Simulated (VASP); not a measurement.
# SnTeS: pressure against volume scale, fitted and tested on a withheld row

System: SnTeS, 1 Te, 1 Sn and 1 S in the cell, space group P3m1. It takes the structure of a Materials Project entry for SnSeS (space group 156 there), with some of its atoms replaced by other elements, volume scaled by an estimate. From the study “A VASP study of SnTeS (optB86b-vdW): structure first, properties next”.

Method: optB86b-vdW; plane waves and PAW (Te, Sn_d, S); invented cell (VASP 6.6.1). Settings shared by all rows: PAW datasets (Te, Sn_d, S), PAW release PBE 64, 6×6×3 k-mesh, ENCUT 400 eV, ISMEAR -1, SIGMA 0.05 eV. The k-sampling is coarse for a metal, so the Fermi level, pressures and the shape of the cell carry errors. All values are for a static lattice at zero temperature.

The table, with one value held back:

```tsv
volume scale	pressure (GPa)
0.94	4.280
0.96	?
0.98	1.305
1	0.042
1.02	-1.088
1.04	-2.094
1.06	-2.989
```

Q: Choose a law, fit it, and give the withheld pressure (volume scale = 0.96).

**Law.** The bulk modulus is B = −dP/d ln V, and it changes with volume, so the pressure is fitted as a parabola in u = ln(V/1). In symbols, P = c0 + c1 u + c2 u², with pressure in GPa.

**Fit.** Least squares on 6 rows gives c0 = 0.042468, c1 = -59.9621 and c2 = 137.278.

```tsv
volume scale	u	computed	fit	computed − fit
0.94	-0.061875	4.280	4.2782	0.0018
0.98	-0.020203	1.305	1.3099	-0.0049
1	0	0.042	0.0425	-0.0005
1.02	0.019803	-1.088	-1.0911	0.0031
1.04	0.039221	-2.094	-2.0981	0.0041
1.06	0.058269	-2.989	-2.9854	-0.0036
```

At V = 1, where u = 0, the slope gives B = −dP/d ln V = 60 GPa. The fit crosses zero pressure at u = 7.1e-4, V = 1.001.

Shape and fractional positions are held, so this modulus can lie above that of a cell free to relax.

**Prediction.** At volume scale = 0.96, u = -0.040822, so the law predicts 2.7190 GPa. The computed value is 2.708 GPa, 0.0110 below the prediction (0.4 % of it). The row lies between fitted rows, so this is an interpolation. The miss is 3.3 times the rms residual of the fit, 0.0033.

Measured cost of this study's runs, whether or not they are used above (VASP, SCF, optB86b-vdW, SnTeS, 3 atoms, k-mesh 6×6×3, cutoff 400 eV): 6 runs, 45 to 47 s each, on 1 MPI rank of Intel Xeon Platinum 8559C (Emerald Rapids), shared host.

[Lines on the potential files, build, host, timing and source positions are cut from VASP's logs without a mark.]

[Logs are printed without paths, hosts, clocks, repeated set-up lines and the standing remarks that a program may print on its own settings, such as how far it seeks lower states.]

[Hosts, paths, dates, database ids (printed as entryN), source tags and the programs' standing remarks are cut or masked in the printed files.]

[A measured line is paired with the nearest computed mode of its activity, which favours agreement.]

[In band tables of VASP the shares of atoms and orbitals are scaled to a sum of 1 inside the atoms' spheres.]
